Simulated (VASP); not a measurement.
# MnO2: structure and properties in VASP, part 8 of 8

Wanted: the relaxed cell of MnO2 and its properties. The start is a computed cell from the Materials Project.

VASP 6.6.1, plane waves and PAW; the level of theory is named at each step.

Still holding for the runs below: The magnetic state follows from one typed start and may not be the lowest. Experiment finds antiferromagnetic order in this phase (below 92.7 K, arxiv:2401.02109), so this ferromagnetic run describes another state.

So far, gap on the k-mesh (eV): step 8 (volume scan with PBE + U, volume scale 0.94) 0.100.

## 10. Volume scan with PBE + U, volume scale 0.98

Level of this step: PBE, DFT+U (Mn d 1 eV), spin-polarised from a ferromagnetic start; plane waves and PAW (Mn_pv, O) (VASP).

INCAR reads:

```
SYSTEM = MnO2
PREC = Accurate
ENCUT = 520
EDIFF = 1E-06
NELM = 100
ISMEAR = 0
SIGMA = 0.05
LREAL = .FALSE.
ALGO = Normal
GGA = PE
NBANDS = 34
ISPIN = 2
MAGMOM = 2.799 2.799 0.054 0.054 0.054 0.054
LDAU = .TRUE.
LDAUTYPE = 2
LDAUL = 2 -1
LDAUU = 1 0
LDAUJ = 0 0
LDAUPRINT = 1
LASPH = .TRUE.
LMAXMIX = 4
LORBIT = 11
LWAVE = .FALSE.
LCHARG = .FALSE.
KPAR = 2
ISIF = 2
```

POSCAR reads:

```
MnO2
1.0
    4.4216917278      0.0000000000      0.0000000000
    0.0000000000      4.4216917278      0.0000000000
    0.0000000000      0.0000000000      2.8760057821
Mn O
2 4
Direct
    0.5000000000      0.5000000000      0.5000000000
    0.0000000000      0.0000000000      0.0000000000
    0.8055697410      0.1944302590      0.5000000000
    0.6944302590      0.6944302590      0.0000000000
    0.1944302590      0.8055697410      0.5000000000
    0.3055697410      0.3055697410      0.0000000000
```

KPOINTS reads:

```
Automatic mesh
0
Gamma
5 5 7
0 0 0
```

The projector-augmented-wave data sets are Mn_pv and O (PBE family, release 64).

Launch:

```
$ mpirun -np 2 vasp_std
```

The log of the run:

```text
[... set-up lines as in an earlier step ...]
 entering main loop
       N       E                     dE             d eps       ncg     rms          rms(c)
DAV:   1     0.638348723562E+03    0.63835E+03   -0.27839E+04  3320   0.177E+03
DAV:   2    -0.124046347937E+01   -0.63959E+03   -0.58448E+03  3600   0.515E+02
DAV:   3    -0.608274146161E+02   -0.59587E+02   -0.58631E+02  3460   0.169E+02
DAV:   4    -0.620402512625E+02   -0.12128E+01   -0.12093E+01  3440   0.249E+01
[...]
DAV:  14    -0.462570702208E+02    0.17521E-04   -0.27673E-04  3768   0.162E-01    0.390E-02
DAV:  15    -0.462570744908E+02   -0.42701E-05   -0.50986E-05  3470   0.832E-02    0.290E-02
DAV:  16    -0.462570741770E+02    0.31382E-06   -0.97732E-06  3072   0.249E-02
   1 F= -.46257074E+02 E0= -.46256894E+02  d E =-.360292E-03  mag=     5.9997
```

It took 44 s on 2 MPI ranks of AMD EPYC 7R43, shared host; peak memory 0.4 GiB; 86 s of CPU time.

From OUTCAR (step 10):

```text
  Total        1.6103090      1.6103090      1.9779435     -0.0000000      0.0000000      0.0000000
  in kB       45.8831384     45.8831384     56.3582870     -0.0000000      0.0000000      0.0000000
  external PRESSURE =      49.3748546 kB  Pullay stress =       0.0000000 kB

 POSITION                                       TOTAL-FORCE (eV/Angst)
 -----------------------------------------------------------------------------------
      2.21085      2.21085      1.43800         0.000000     -0.000000      0.000000
      0.00000      0.00000      0.00000         0.000000     -0.000000      0.000000
      3.56198      0.85971      1.43800        -0.070245      0.070245      0.000000
      3.07056      3.07056      0.00000         0.070245      0.070245      0.000000
      0.85971      3.56198      1.43800         0.070245     -0.070245     -0.000000
      1.35114      1.35114      0.00000        -0.070245     -0.070245     -0.000000
 -----------------------------------------------------------------------------------
    total drift:                                0.000000      0.000000      0.000000

  FREE ENERGIE OF THE ION-ELECTRON SYSTEM (eV)
  ---------------------------------------------------
  free  energy   TOTEN  =       -46.2570741770 eV

  energy  without entropy=      -46.2567138846  energy(sigma->0) =      -46.25689403

 magnetization (x)
# of ion       s       p       d       tot
------------------------------------------
    1        0.018   0.029   2.735   2.781
    2        0.018   0.029   2.735   2.781
    3       -0.000   0.061   0.000   0.061
    4       -0.000   0.061   0.000   0.061
    5       -0.000   0.061   0.000   0.061
    6       -0.000   0.061   0.000   0.061
--------------------------------------------------
tot          0.036   0.303   5.470   5.808

[... 1 part as in an earlier step ...]

[... 2 further parts left out ...]
[key lines of the parts left out:]
E-fermi :   5.0327
```

The pressure falls from 10.43 to 4.94 GPa.

The run ends at a pressure of 4.94 GPa, with forces up to 0.099 eV/Å.

## 11. Volume scan with PBE + U, volume scale 1

INCAR is that of step 10.

Changes to POSCAR since step 10:

```diff
@@ -2,5 +2,5 @@
 1.0
-    4.4216917278      0.0000000000      0.0000000000
-    0.0000000000      4.4216917278      0.0000000000
-    0.0000000000      0.0000000000      2.8760057821
+    4.4515689296      0.0000000000      0.0000000000
+    0.0000000000      4.4515689296      0.0000000000
+    0.0000000000      0.0000000000      2.8954388431
 Mn O
```

KPOINTS is that of step 10.

Launch:

```
$ mpirun -np 2 vasp_std
```

The log of the run:

```text
[... set-up lines as in an earlier step ...]
 entering main loop
       N       E                     dE             d eps       ncg     rms          rms(c)
DAV:   1     0.631362144629E+03    0.63136E+03   -0.27853E+04  3344   0.175E+03
DAV:   2    -0.138923229046E+01   -0.63275E+03   -0.57824E+03  3636   0.511E+02
DAV:   3    -0.609965081841E+02   -0.59607E+02   -0.58613E+02  3436   0.168E+02
DAV:   4    -0.622059106375E+02   -0.12094E+01   -0.12059E+01  3476   0.251E+01
[...]
DAV:  16    -0.462776459546E+02    0.62305E-06   -0.10920E-05  3088   0.284E-02    0.194E-02
DAV:  17    -0.462776446033E+02    0.13513E-05   -0.28784E-06  2348   0.193E-02    0.445E-03
DAV:  18    -0.462776445677E+02    0.35551E-07   -0.11279E-06  1898   0.728E-03
   1 F= -.46277645E+02 E0= -.46277471E+02  d E =-.347359E-03  mag=     6.0022
```

The job ended after 48 s (2 MPI ranks; peak memory 0.4 GiB; 95 s of CPU time).

Parts of OUTCAR (step 11):

```text
  Total        0.0652804      0.0652804      0.0423446      0.0000000      0.0000000      0.0000000
  in kB        1.8228566      1.8228566      1.1824110      0.0000000      0.0000000      0.0000000
  external PRESSURE =       1.6093748 kB  Pullay stress =       0.0000000 kB

 POSITION                                       TOTAL-FORCE (eV/Angst)
 -----------------------------------------------------------------------------------
      2.22578      2.22578      1.44772         0.000000      0.000000      0.000000
      0.00000      0.00000      0.00000         0.000000      0.000000      0.000000
      3.58605      0.86552      1.44772        -0.005222      0.005222      0.000000
      3.09130      3.09130      0.00000         0.005222      0.005222      0.000000
      0.86552      3.58605      1.44772         0.005222     -0.005222     -0.000000
      1.36026      1.36026      0.00000        -0.005222     -0.005222     -0.000000
 -----------------------------------------------------------------------------------
    total drift:                                0.000000      0.000000      0.000000

  FREE ENERGIE OF THE ION-ELECTRON SYSTEM (eV)
  ---------------------------------------------------
  free  energy   TOTEN  =       -46.2776445677 eV

  energy  without entropy=      -46.2772972090  energy(sigma->0) =      -46.27747089

[... 3 parts as in an earlier step ...]

[... 1 further part left out ...]
[key lines of the parts left out:]
E-fermi :   4.7654
```

The pressure falls from 4.94 to 0.16 GPa.

The run ends at a pressure of 0.16 GPa, with forces up to 0.0074 eV/Å.

## 12. Volume scan with PBE + U, volume scale 1.02

INCAR is that of step 11.

Changes to POSCAR since step 11:

```diff
@@ -2,5 +2,5 @@
 1.0
-    4.4515689296      0.0000000000      0.0000000000
-    0.0000000000      4.4515689296      0.0000000000
-    0.0000000000      0.0000000000      2.8954388431
+    4.4810503777      0.0000000000      0.0000000000
+    0.0000000000      4.4810503777      0.0000000000
+    0.0000000000      0.0000000000      2.9146144936
 Mn O
```

KPOINTS is that of step 11.

Launch:

```
$ mpirun -np 2 vasp_std
```

The log of the run:

```text
[... set-up lines as in an earlier step ...]
 entering main loop
       N       E                     dE             d eps       ncg     rms          rms(c)
DAV:   1     0.631180732568E+03    0.63118E+03   -0.27892E+04  3312   0.175E+03
DAV:   2    -0.199503653530E+01   -0.63318E+03   -0.57890E+03  3628   0.509E+02
DAV:   3    -0.611488710249E+02   -0.59154E+02   -0.58207E+02  3388   0.168E+02
DAV:   4    -0.623358544147E+02   -0.11870E+01   -0.11834E+01  3468   0.249E+01
[...]
DAV:  16    -0.462649460390E+02    0.92044E-06   -0.12072E-05  3160   0.312E-02    0.196E-02
DAV:  17    -0.462649447135E+02    0.13255E-05   -0.44189E-06  2866   0.231E-02    0.280E-03
DAV:  18    -0.462649447490E+02   -0.35536E-07   -0.83843E-07  1844   0.567E-03
   1 F= -.46264945E+02 E0= -.46264806E+02  d E =-.278271E-03  mag=     6.0058
```

Wall time 48 s (2 MPI ranks); peak memory 0.4 GiB.

OUTCAR, selected parts (step 12):

```text
  Total       -1.4201241     -1.4201241     -1.7852527     -0.0000000      0.0000000      0.0000000
  in kB      -38.8773020    -38.8773020    -48.8730566     -0.0000000      0.0000000      0.0000000
  external PRESSURE =     -42.2092202 kB  Pullay stress =       0.0000000 kB

 POSITION                                       TOTAL-FORCE (eV/Angst)
 -----------------------------------------------------------------------------------
      2.24053      2.24053      1.45731         0.000000      0.000000      0.000000
      0.00000      0.00000      0.00000         0.000000      0.000000      0.000000
      3.60980      0.87125      1.45731         0.053930     -0.053930      0.000000
      3.11178      3.11178      0.00000        -0.053930     -0.053930      0.000000
      0.87125      3.60980      1.45731        -0.053930      0.053930      0.000000
      1.36927      1.36927      0.00000         0.053930      0.053930      0.000000
 -----------------------------------------------------------------------------------
    total drift:                                0.000000      0.000000      0.000000

  FREE ENERGIE OF THE ION-ELECTRON SYSTEM (eV)
  ---------------------------------------------------
  free  energy   TOTEN  =       -46.2649447490 eV

  energy  without entropy=      -46.2646664776  energy(sigma->0) =      -46.26480561

 magnetization (x)
# of ion       s       p       d       tot
------------------------------------------
    1        0.018   0.027   2.772   2.818
    2        0.018   0.027   2.772   2.818
    3       -0.000   0.046   0.000   0.046
    4       -0.000   0.046   0.000   0.046
    5       -0.000   0.046   0.000   0.046
    6       -0.000   0.046   0.000   0.046
--------------------------------------------------
tot          0.036   0.238   5.545   5.819

[... 1 part as in an earlier step ...]

[... 2 further parts left out ...]
[key lines of the parts left out:]
E-fermi :   4.5166
```

Spin moment in the PAW sphere by atom:

```tsv
atom	spin moment in the PAW sphere (μB)
Mn1	2.82
Mn2	2.82
O3	0.05
O4	0.05
O5	0.05
O6	0.05
```

The pressure falls from 0.16 to -4.22 GPa, so it vanishes between these two volumes.

## 13. Volume scan with PBE + U, volume scale 1.04

INCAR is that of step 12.

Changes to POSCAR since step 12:

```diff
@@ -2,5 +2,5 @@
 1.0
-    4.4810503777      0.0000000000      0.0000000000
-    0.0000000000      4.4810503777      0.0000000000
-    0.0000000000      0.0000000000      2.9146144936
+    4.5101489228      0.0000000000      0.0000000000
+    0.0000000000      4.5101489228      0.0000000000
+    0.0000000000      0.0000000000      2.9335410921
 Mn O
```

KPOINTS is that of step 12.

Launch:

```
$ mpirun -np 2 vasp_std
```

The log of the run:

```text
[... set-up lines as in an earlier step ...]
 entering main loop
       N       E                     dE             d eps       ncg     rms          rms(c)
DAV:   1     0.626165321922E+03    0.62617E+03   -0.27920E+04  3368   0.173E+03
DAV:   2    -0.102709178036E+00   -0.62627E+03   -0.57493E+03  3584   0.505E+02
DAV:   3    -0.609751382657E+02   -0.60872E+02   -0.59394E+02  3504   0.167E+02
DAV:   4    -0.624323403450E+02   -0.14572E+01   -0.14519E+01  3458   0.256E+01
[...]
DAV:  15    -0.462226138216E+02   -0.13146E-04   -0.65918E-05  3486   0.750E-02    0.378E-02
DAV:  16    -0.462226132629E+02    0.55872E-06   -0.10610E-05  3112   0.299E-02    0.189E-02
DAV:  17    -0.462226123537E+02    0.90923E-06   -0.43794E-06  2922   0.222E-02
   1 F= -.46222612E+02 E0= -.46222514E+02  d E =-.196892E-03  mag=     6.0089
```

The job ended after 50 s (2 MPI ranks; peak memory 0.4 GiB; 97 s of CPU time).

From OUTCAR (step 13):

```text
  Total       -2.7925767     -2.7925767     -3.4713973     -0.0000000      0.0000000      0.0000000
  in kB      -74.9793634    -74.9793634    -93.2053755     -0.0000000      0.0000000      0.0000000
  external PRESSURE =     -81.0547007 kB  Pullay stress =       0.0000000 kB

 POSITION                                       TOTAL-FORCE (eV/Angst)
 -----------------------------------------------------------------------------------
      2.25507      2.25507      1.46677         0.000000      0.000000     -0.000000
      0.00000      0.00000      0.00000         0.000000      0.000000     -0.000000
      3.63324      0.87691      1.46677         0.108656     -0.108656      0.000000
      3.13198      3.13198      0.00000        -0.108656     -0.108656      0.000000
      0.87691      3.63324      1.46677        -0.108656      0.108656     -0.000000
      1.37817      1.37817      0.00000         0.108656      0.108656     -0.000000
 -----------------------------------------------------------------------------------
    total drift:                                0.000000      0.000000      0.000000

  FREE ENERGIE OF THE ION-ELECTRON SYSTEM (eV)
  ---------------------------------------------------
  free  energy   TOTEN  =       -46.2226123537 eV

  energy  without entropy=      -46.2224154618  energy(sigma->0) =      -46.22251391

 magnetization (x)
# of ion       s       p       d       tot
------------------------------------------
    1        0.018   0.026   2.793   2.837
    2        0.018   0.026   2.793   2.837
    3       -0.000   0.038   0.000   0.038
    4       -0.000   0.038   0.000   0.038
    5       -0.000   0.038   0.000   0.038
    6       -0.000   0.038   0.000   0.038
--------------------------------------------------
tot          0.036   0.204   5.585   5.825

[... 1 part as in an earlier step ...]

[... 2 further parts left out ...]
[key lines of the parts left out:]
E-fermi :   4.2844
```

The pressure falls from -4.22 to -8.11 GPa.

The run ends at a pressure of -8.11 GPa, with forces up to 0.15 eV/Å.

## 14. Volume scan with PBE + U, volume scale 1.06

A prediction first. A parabola through the 6 pressures of evenly scaled cells so far, P = 0.10 -230.7 t +566 t² GPa with t = ln(V/V₁) and V₁ the volume at scale 1, gives -11.42 GPa at t = +0.0583.

INCAR is that of step 13.

Changes to POSCAR since step 13:

```diff
@@ -2,5 +2,5 @@
 1.0
-    4.5101489228      0.0000000000      0.0000000000
-    0.0000000000      4.5101489228      0.0000000000
-    0.0000000000      0.0000000000      2.9335410921
+    4.5388767605      0.0000000000      0.0000000000
+    0.0000000000      4.5388767605      0.0000000000
+    0.0000000000      0.0000000000      2.9522265710
 Mn O
```

KPOINTS is that of step 13.

Launch:

```
$ mpirun -np 2 vasp_std
```

The log of the run:

```text
[... set-up lines as in an earlier step ...]
 entering main loop
       N       E                     dE             d eps       ncg     rms          rms(c)
DAV:   1     0.624103085976E+03    0.62410E+03   -0.27976E+04  3344   0.173E+03
DAV:   2    -0.202509371485E+01   -0.62613E+03   -0.57258E+03  3666   0.502E+02
DAV:   3    -0.612857498597E+02   -0.59261E+02   -0.58216E+02  3408   0.166E+02
DAV:   4    -0.625058068199E+02   -0.12201E+01   -0.12162E+01  3482   0.247E+01
[...]
DAV:  15    -0.461540680359E+02   -0.20836E-04   -0.84385E-05  3656   0.737E-02    0.482E-02
DAV:  16    -0.461540651515E+02    0.28844E-05   -0.19402E-05  3702   0.394E-02    0.198E-02
DAV:  17    -0.461540657340E+02   -0.58246E-06   -0.48593E-06  3116   0.181E-02
   1 F= -.46154066E+02 E0= -.46153888E+02  d E =-.354999E-03  mag=     6.0142
```

The job ended after 47 s (2 MPI ranks; peak memory 0.4 GiB).

From OUTCAR (step 14):

```text
  Total       -4.0654523     -4.0654523     -5.0345454      0.0000000      0.0000000      0.0000000
  in kB     -107.0959352   -107.0959352   -132.6246892      0.0000000      0.0000000      0.0000000
  external PRESSURE =    -115.6055199 kB  Pullay stress =       0.0000000 kB

 POSITION                                       TOTAL-FORCE (eV/Angst)
 -----------------------------------------------------------------------------------
      2.26944      2.26944      1.47611         0.000000     -0.000000      0.000000
      0.00000      0.00000      0.00000         0.000000     -0.000000      0.000000
      3.65638      0.88249      1.47611         0.159227     -0.159227      0.000000
      3.15193      3.15193      0.00000        -0.159227     -0.159227     -0.000000
      0.88249      3.65638      1.47611        -0.159227      0.159227      0.000000
      1.38694      1.38694      0.00000         0.159227      0.159227      0.000000
 -----------------------------------------------------------------------------------
    total drift:                                0.000000      0.000000      0.000000

  FREE ENERGIE OF THE ION-ELECTRON SYSTEM (eV)
  ---------------------------------------------------
  free  energy   TOTEN  =       -46.1540657340 eV

  energy  without entropy=      -46.1537107346  energy(sigma->0) =      -46.15388823

 magnetization (x)
# of ion       s       p       d       tot
------------------------------------------
    1        0.018   0.026   2.815   2.859
    2        0.018   0.026   2.815   2.859
    3       -0.000   0.029   0.000   0.029
    4       -0.000   0.029   0.000   0.029
    5       -0.000   0.029   0.000   0.029
    6       -0.000   0.029   0.000   0.029
--------------------------------------------------
tot          0.037   0.167   5.630   5.834

[... 1 part as in an earlier step ...]

[... 2 further parts left out ...]
[key lines of the parts left out:]
E-fermi :   4.0510
```

The pressure falls from -8.11 to -11.56 GPa. The parabola predicted -11.42 GPa, +0.14 GPa off.

## 15. The series together

Times are for 2 MPI ranks of AMD EPYC 7R43, shared host. Results by setting:

```tsv
no.	volume scale	energy above the lowest point (meV/atom)	pressure (GPa)	time	memory (GiB)
1	0.94	29.61	16.57	38 s	0.37
2	0.96	13.06	10.43	42 s	0.38
3	0.98	3.43	4.937	44 s	0.4
4	1	0	0.1609	48 s	0.4
5	1.02	2.11	-4.221	48 s	0.4
6	1.04	9.16	-8.105	50 s	0.4
7	1.06	20.6	-11.56	47 s	0.4
```

## 16. Fit for PBE + U

This step: Birch-Murnaghan fit, PBE, DFT+U (Mn d 1 eV); plane waves and PAW (VASP 6.6.1).

No new run; the numbers come from the runs before.

Numbers from this step:

```yaml
pressure_derivative_of_the_bulk_modulus: 4.678
r_m_s_error_of_the_fit: 6.02e-6 eV/atom
minimum_inside_the_sampled_range: yes
bulk_modulus: 229.2 GPa
equilibrium_volume_of_the_fit: 9.582 Å³/atom
```

Energy above the fitted minimum against volume:

```tsv
volume (Å³/atom)	energy above the fitted minimum (eV/atom)
8.989	0.0296
9.180	0.0131
9.372	0.00345
9.563	2.1e-5
9.754	0.00213
9.945	0.00918
10.137	0.0206
```

The fitted volume lies +0.20 % from the relaxed one. At a finite cutoff and mesh the minimum of the energy and the zero of the stress don't quite coincide, and the relaxation stops at a threshold. The atoms bear forces along the scan, since they were held; freeing them would lower the modulus.

## 17. Results

| Property | Result |
| --- | --- |
| relaxed volume | 9.563 Å³/atom |
| relaxed conventional cell a, b, c | 4.452, 4.452, 2.895 Å |
| space group after relaxing, within 0.02 Å | P4_2/mnm (No. 136) |
| moment of the cell (7×7×10 mesh) | 6.00 μB |
| largest site moment (7×7×10 mesh) | 2.80 μB on Mn1 |
| band gap | none; bands overlap by 0.14 eV |
| DOS at the Fermi level | 0.0694 states/eV/cell |
| bulk modulus from the fit | 229 GPa |
| volume from the fit | 9.58 Å³/atom |

**Reading.** With PBE + U, MnO2 relaxes to 9.563 Å³/atom in space group P4_2/mnm, has bands that overlap by only 0.14 eV (a semimetal, or a small gap that this level closes), keeps moments of up to 2.80 μB (7×7×10 mesh) and has a bulk modulus of 229 GPa at fixed shape and positions, an upper bound. Not obtained: band structure (TB-mBJ + U), because the run did not converge. Band structure (PBE + U), spin up: Of the bands kept, 1 crosses the Fermi level on this path. Band structure (PBE + U), spin down: The path shows a direct gap of 0.74 eV (valence top at Γ, conduction bottom at Γ). Semilocal functionals usually underestimate gaps. Only the typed magnetic starts were tried, so the magnetic ground state may differ and with it the other results. Only ferromagnetic starts were used, while the crystal orders antiferromagnetically, so what depends on the order belongs to another state. No search among competing phases was made, and a listed structure need not be the one stable at ambient conditions. All values are for a static lattice at zero temperature.

Comparison with the measured values:

```
                                            quantity  measured      PBE, DFT+U
moment of Mn (spin part, within the PAW sphere) (μB)      2.34  2.80 (+19.5 %)
```

Measured values from arxiv:2401.02109 (2024).

**Verdict.** The moment of Mn is off by +19.5 %.

[Lines on the potential files, build, host, timing and source positions are cut from VASP's logs without a mark.]

[Logs are printed without paths, hosts, clocks, repeated set-up lines and the standing remarks that a program may print on its own settings, such as how far it seeks lower states.]

[Hosts, paths, dates, database ids (printed as entryN), source tags and the programs' standing remarks are cut or masked in the printed files.]

[A measured line is paired with the nearest computed mode of its activity, which favours agreement.]

[In band tables of VASP the shares of atoms and orbitals are scaled to a sum of 1 inside the atoms' spheres.]
